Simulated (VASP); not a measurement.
# NbRu (P4/mmm) in VASP: a series of runs

The runs below take NbRu through single point, relaxation of cell and atoms, with r2SCAN.

Everything below comes from runs of VASP 6.6.1. Logs are shortened: lines on timing, memory, paths and dates and some standing lists are left out, and cuts for length are marked.

## Step 1: The cell of the first run

The structure is tetragonal, space group P4/mmm (No. 123). The conventional cell has a = 3.051 Å, b = 3.051 Å, c = 3.390 Å, α = 90.00°, β = 90.00°, γ = 90.00°. Nb (site symmetry 4/mmm) has 8 Ru at 2.74 Å and 6 Nb at 3.05 to 3.39 Å within 3.6 Å. Within 3.6 Å of Ru (site symmetry 4/mmm) lie 8 Nb at 2.74 Å and 6 Ru at 3.05 to 3.39 Å.

## Step 2: Single point, r2SCAN

File POSCAR:

```
NbRu
1.0
    3.0511074114      0.0000000000      0.0000000000
    0.0000000000      3.0511074114      0.0000000000
    0.0000000000      0.0000000000      3.3900177512
Nb Ru
1 1
Direct
    0.0000000000      0.0000000000      0.0000000000
    0.5000000000      0.5000000000      0.5000000000
```

File INCAR.step1:

```
SYSTEM = NbRu
PREC = Accurate
ENCUT = 550
ISMEAR = -1
SIGMA = 0.08
LREAL = .False.
LASPH = .True.
NELM = 120
NBANDS = 20
GGA = PE
ALGO = Normal
EDIFF = 1E-5
LWAVE = .True.
LCHARG = .False.
GGA_COMPAT = .False.
```

File INCAR.step2:

```
SYSTEM = NbRu
PREC = Accurate
ENCUT = 550
EDIFF = 1E-6
ISMEAR = -1
SIGMA = 0.08
LREAL = .False.
LASPH = .True.
NELM = 120
ALGO = Normal
ISIF = 2
LWAVE = .False.
LCHARG = .False.
METAGGA = R2SCAN
LMIXTAU = .True.
NBANDS = 20
ISTART = 1
GGA_COMPAT = .False.
```

File KPOINTS:

```
regular mesh
0
Gamma
  10 10 10
  0 0 0
```

Potentials or basis: VASP PAW PBE potentials, release 64 (Nb_sv, Ru_pv).

Run with:

```
cat potpaw_PBE.64/Nb_sv/POTCAR potpaw_PBE.64/Ru_pv/POTCAR > POTCAR
cp INCAR.step1 INCAR
mpirun -np 1 vasp_std > vasp.out
cp INCAR.step2 INCAR
mpirun -np 1 vasp_std > vasp.out
```

OUTCAR:

```text
SYSTEM = NbRu
   PREC = Accurate
   ENCUT = 550
   EDIFF = 1E-6
   ISMEAR = -1
   LREAL = .False.
   LASPH = .True.
   NELM = 120
   ISIF = 2
   METAGGA = R2SCAN
   ISTART = 1

 ion  position               nearest neighbor table
   1  0.000  0.000  0.000-   2 2.74   2 2.74   2 2.74   2 2.74   2 2.74   2 2.74   2 2.74   2 2.74

   2  0.500  0.500  0.500-   1 2.74   1 2.74   1 2.74   1 2.74   1 2.74   1 2.74   1 2.74   1 2.74

  LATTYP: Found a simple tetragonal cell.
 ALAT       =     3.0511074114
 C/A-ratio  =     1.1110778134

  Lattice vectors:

 A1 = (   3.0511074114,   0.0000000000,   0.0000000000)
 A2 = (   0.0000000000,   3.0511074114,   0.0000000000)
 A3 = (   0.0000000000,   0.0000000000,   3.3900177512)

Analysis of symmetry for initial positions (statically):
=====================================================================
 Subroutine PRICEL returns:
 Original cell was already a primitive cell.

 Routine SETGRP: Setting up the symmetry group for a
 simple tetragonal supercell.

 Subroutine GETGRP returns: Found 16 space group operations
 (whereof 16 operations were pure point group operations)
 out of a pool of 16 trial point group operations.

The static configuration has the point symmetry D_4h.

Analysis of symmetry for dynamics (positions and initial velocities):
=====================================================================
 Subroutine PRICEL returns:
 Original cell was already a primitive cell.

 Routine SETGRP: Setting up the symmetry group for a
 simple tetragonal supercell.

 Subroutine GETGRP returns: Found 16 space group operations
 (whereof 16 operations were pure point group operations)
 out of a pool of 16 trial point group operations.

The dynamic configuration has the point symmetry D_4h.

 Subroutine INISYM returns: Found 16 space group operations
 (whereof 16 operations are pure point group operations),
 and found     1 'primitive' translations

----------------------------------------------------------------------------------------

                                     Primitive cell
[... 80 lines left out ...]
   NGXF,Y,Z  is equivalent  to a cutoff of  26.15, 26.15, 27.46 a.u.
 SYSTEM =  NbRu
   PREC   = accura    normal or accurate (medium, high low for compatibility)
   ISTART =      1    job   : 0-new  1-cont  2-samecut
   ICHARG =      0    charge: 1-file 2-atom 10-const
   ISPIN  =      1    spin polarized calculation?
   LNONCOLLINEAR =      F non collinear calculations
   LSORBIT =      F    spin-orbit coupling
   LASPH  =      T    aspherical Exc in radial PAW
   ENCUT  =  550.0 eV  40.42 Ry    6.36 a.u.   5.83  5.83  6.48*2*pi/ulx,y,z
   NELM   =    120;   NELMIN=  2; NELMDL=  0     # of ELM steps
   EDIFF  = 0.1E-05   stopping-criterion for ELM
   LREAL  =      F    real-space projection
   EDIFFG = 0.1E-04   stopping-criterion for IOM
   NSW    =      0    number of steps for IOM
   IBRION =     -1    ionic relax: 0-MD 1-quasi-New 2-CG
   NFREE  =      0    steps in history (QN), initial steepest desc. (CG)
   ISIF   =      2    stress and relaxation
   ISYM   =      2    0-nonsym 1-usesym 2-fastsym
   POTIM  = 0.5000    time-step for ionic-motion
   TEBEG  =    0.0;   TEEND  =   0.0 temperature during run
   PSTRESS=    0.0 pullay stress
   NELECT =      27.0000    total number of electrons
   NUPDOWN=      -1.0000    fix difference up-down
   EMIN   =  10.00;   EMAX   =-10.00  energy-range for DOS
   EFERMI =   0.00;   METHOD = LEGACY
   ISMEAR =    -1;   SIGMA  =   0.08  broadening in eV -4-tet -1-fermi 0-gaus
   EFERMI_NEDOS =   21; number of points for ismear=-14 and -15
   IALGO  =     38    algorithm
   IMIX   =      4    mixing-type and parameters
     AMIX     =   0.40;   BMIX     =  1.00
     AMIX_MAG =   1.60;   BMIX_MAG =  1.00
  volume/ion in A,a.u.               =      15.78       106.48
  Fermi-wavevector in a.u.,A,eV,Ry     =   1.554141  2.936901 32.862892  2.415354
  Thomas-Fermi vector in A             =   2.658270
   LORBIT       =      0    0 simple, 1 ext, 2 COOP (PROOUT), +10 PAW based schemes
   METAGGA = R2SCAN    functional components
   LHFCALC =     F    Hartree Fock is set to
   AEXX    =    0.0000 exact exchange contribution
   IVDW    =     0    specifies the selected vdW correction
   LEPSILON=     F    determine dielectric tensor
   LRPA    =     F    only Hartree local field effects (RPA)
 non-spin polarized calculation
  energy-cutoff  :      550.00
  volume of cell :       31.56
 maximum number of plane-waves:       960
 NGX is ok and might be reduce to    24
   NGX = 11   NGY = 11   NGZ = 13

 number of electron      27.0000004 magnetization

 Free energy of the ion-electron system (eV)
  ---------------------------------------------------
  ext. energy  EPLUGINS =         0.00000000
  ---------------------------------------------------
  free energy    TOTEN  =       -50.76576222 eV

  energy without entropy =      -50.71855525  energy(sigma->0) =      -50.74215873

 E-fermi :  12.4808     XC(G=0): -14.4096

 val. band max:       12.4796613987   @ k =   0.4000   0.2000   0.0000
 cond. band min:      12.4891974446   @ k =   0.4000   0.1000   0.2000
 fundamental gap:      0.0095360459
 Fermi energy:        12.4807838422

 k-point     1 :       0.0000    0.0000    0.0000
  band No.  band energies     occupation
      1     -44.8460      2.00000
      2     -31.8303      2.00000
      3     -31.7677      2.00000
      4     -31.7677      2.00000
      5     -20.0656      2.00000
      6     -19.8942      2.00000
[... 541 lines left out ...]
     19      20.5569      0.00000
     20      21.2143      0.00000

 [... further k-points ...]

------------------------ aborting loop because EDIFF is reached ----------------------------------------

  FORCE on cell =-STRESS in cart. coord.  units (eV):
  Direction    XX          YY          ZZ          XY          YZ          ZX
  --------------------------------------------------------------------------------------
  -------------------------------------------------------------------------------------
  Total        0.0740442      0.0740442      0.0772773      0.0000000      0.0000000     -0.0000000
  in kB        3.7591065      3.7591065      3.9232448      0.0000000      0.0000000     -0.0000000
  external PRESSURE =       3.8138192 kB  Pullay stress =       0.0000000 kB

 VOLUME and BASIS-vectors are now :
 -----------------------------------------------------------------------------
  energy-cutoff  :      550.00
  volume of cell :       31.56
      direct lattice vectors                 reciprocal lattice vectors
     3.051107411  0.000000000  0.000000000     0.327749851  0.000000000  0.000000000
     0.000000000  3.051107411  0.000000000     0.000000000  0.327749851  0.000000000
     0.000000000  0.000000000  3.390017751     0.000000000  0.000000000  0.294983706

 POSITION                                       TOTAL-FORCE (eV/Angst)
 -----------------------------------------------------------------------------------
      0.00000      0.00000      0.00000         0.000000      0.000000      0.000000
      1.52555      1.52555      1.69501         0.000000      0.000000      0.000000
 -----------------------------------------------------------------------------------
    total drift:                                0.000000      0.000000     -0.000000

  FREE ENERGIE OF THE ION-ELECTRON SYSTEM (eV)
  ---------------------------------------------------
  free  energy   TOTEN  =       -50.7657622220 eV

  energy  without entropy=      -50.7185552468  energy(sigma->0) =      -50.74215873
```

OUTCAR.step1:

```text
SYSTEM = NbRu
   PREC = Accurate
   ENCUT = 550
   ISMEAR = -1
   LREAL = .False.
   LASPH = .True.
[... 775 lines left out ...]
      0.00000      0.00000      0.00000         0.000000      0.000000      0.000000
      1.52555      1.52555      1.69501         0.000000      0.000000      0.000000
 -----------------------------------------------------------------------------------
    total drift:                                0.000000      0.000000     -0.000000

  FREE ENERGIE OF THE ION-ELECTRON SYSTEM (eV)
  ---------------------------------------------------
  free  energy   TOTEN  =       -19.8620054476 eV

  energy  without entropy=      -19.8116943952  energy(sigma->0) =      -19.83684992
```

Run time: 5.9 min. Hardware: 1 thread of Oxide Virtual Turin-like, shared host; peak memory 0.18 GiB.

Results:

```yaml
Free_energy: -50.7658 eV
Pressure: 0.4 GPa
Band_gap_on_the_k_mesh: zero (an odd number of electrons rules out a gap without spin polarisation)
```

Caveat: the PAW data sets were made with another functional, which shifts forces and pressure a little.

## Step 3: Relaxation of cell and atoms, r2SCAN

This run uses another cell than the first one, of 15.21 Å³/atom.

File POSCAR:

```
NbRu
1.0
    3.0000000000      0.0000000000      0.0000000000
    0.0000000000      3.0000000000      0.0000000000
    0.0000000000      0.0000000000      3.3800000000
Nb Ru
1 1
Direct
    0.0000000000      0.0000000000      0.0000000000
    0.5000000000      0.5000000000      0.5000000000
```

File INCAR.step1:

```
PREC = Accurate
ENCUT = 550
ISMEAR = -1
SIGMA = 0.08
LREAL = False
LASPH = True
NELM = 120
GGA = PE
ALGO = Normal
EDIFF = 1E-5
LWAVE = True
LCHARG = False
GGA_COMPAT = False
IBRION = 2
ISIF = 3
EDIFFG = -0.005
NELMIN = 4
NSW = 100
```

File INCAR.step2:

```
PREC = Accurate
ENCUT = 550
EDIFF = 1E-7
ISMEAR = -1
SIGMA = 0.08
LREAL = False
LASPH = True
NELM = 120
ALGO = Normal
ISIF = 3
LWAVE = False
LCHARG = False
METAGGA = R2SCAN
LMIXTAU = True
IBRION = 2
NSW = 100
EDIFFG = -0.002
ISTART = 1
GGA_COMPAT = False
NELMIN = 4
```

File KPOINTS:

```
Automatic mesh
0
Gamma
  10 10 10
```

Potentials or basis: VASP PAW PBE potentials, release 64 (Nb_sv, Ru_pv).

Run with:

```
cat potpaw_PBE.64/Nb_sv/POTCAR potpaw_PBE.64/Ru_pv/POTCAR > POTCAR
cp INCAR.step1 INCAR
mpirun -np 1 vasp_std > vasp.out
cp INCAR.step2 INCAR
mpirun -np 1 vasp_std > vasp.out
```

Run time: 67 min. Hardware: 1 thread of Oxide Virtual Turin-like, shared host; peak memory 0.18 GiB.

The run converged. Its results:

* Free energy: -50.7654 eV
* Relaxed volume: 15.80 Å³/atom
* Relaxed cell: a = 3.052 Å, b = 3.052 Å, c = 3.392 Å, α = 90.00°, β = 90.00°, γ = 90.00°
* Space group after relaxing (to 0.1 Å): P4/mmm (No. 123)
* Energy gained by relaxing: 19.4 meV/atom
* Ionic steps: 10
* Pressure after relaxing: 0.0 GPa
* Band gap on the k mesh: zero (an odd number of electrons rules out a gap without spin polarisation)

The path:
```
step  energy change (eV)  largest force (eV/Å)  pressure (GPa)  volume (Å³)
   1              0.0000                0.0000           10.35        30.42
   2              0.1933                0.0000          -20.25        34.95
   3             -0.0376                0.0000           -0.43        31.66
   4             -0.0376                0.0000           -0.10        31.62
   5             -0.0376                0.0000            0.10        31.59
   6             -0.0385                0.0000            0.13        31.59
   7             -0.0387                0.0000            0.16        31.58
   8             -0.0387                0.0000            0.16        31.58
   9             -0.0387                0.0000           -0.42        31.65
  10             -0.0387                0.0000            0.01        31.60
```

Final structure:
```
Nb Ru
1.0
     3.05227    0.00000    0.00000
     0.00000    3.05227    0.00000
     0.00000    0.00000    3.39204
Nb Ru
1 1
Direct
  0.00000 0.00000 0.00000
  0.50000 0.50000 0.50000
```

Levels at points of the mesh, in eV from the Fermi level:
```csv
k point,band 11,band 12,band 13,band 14,band 15,band 16
"(0.00, 0.00, 0.00)",-2.46,-2.46,-1.57,0.36,1.70,3.75
"(0.50, 0.00, 0.00)",-2.64,-2.11,-2.05,-1.27,-0.89,0.25
"(0.50, 0.50, 0.00)",-4.70,0.47,1.20,1.81,1.81,2.69
"(0.00, 0.00, 0.50)",-2.63,-1.85,-1.85,-0.88,0.22,0.50
"(0.50, 0.00, 0.50)",-3.53,-0.79,0.68,0.88,0.91,1.08
"(0.50, 0.50, 0.50)",-3.30,-2.70,-2.70,-0.24,0.51,3.31
```

Caveat: the PAW data sets were made with another functional, which shifts forces and pressure a little. Zero-point motion and thermal expansion aren't in these numbers.
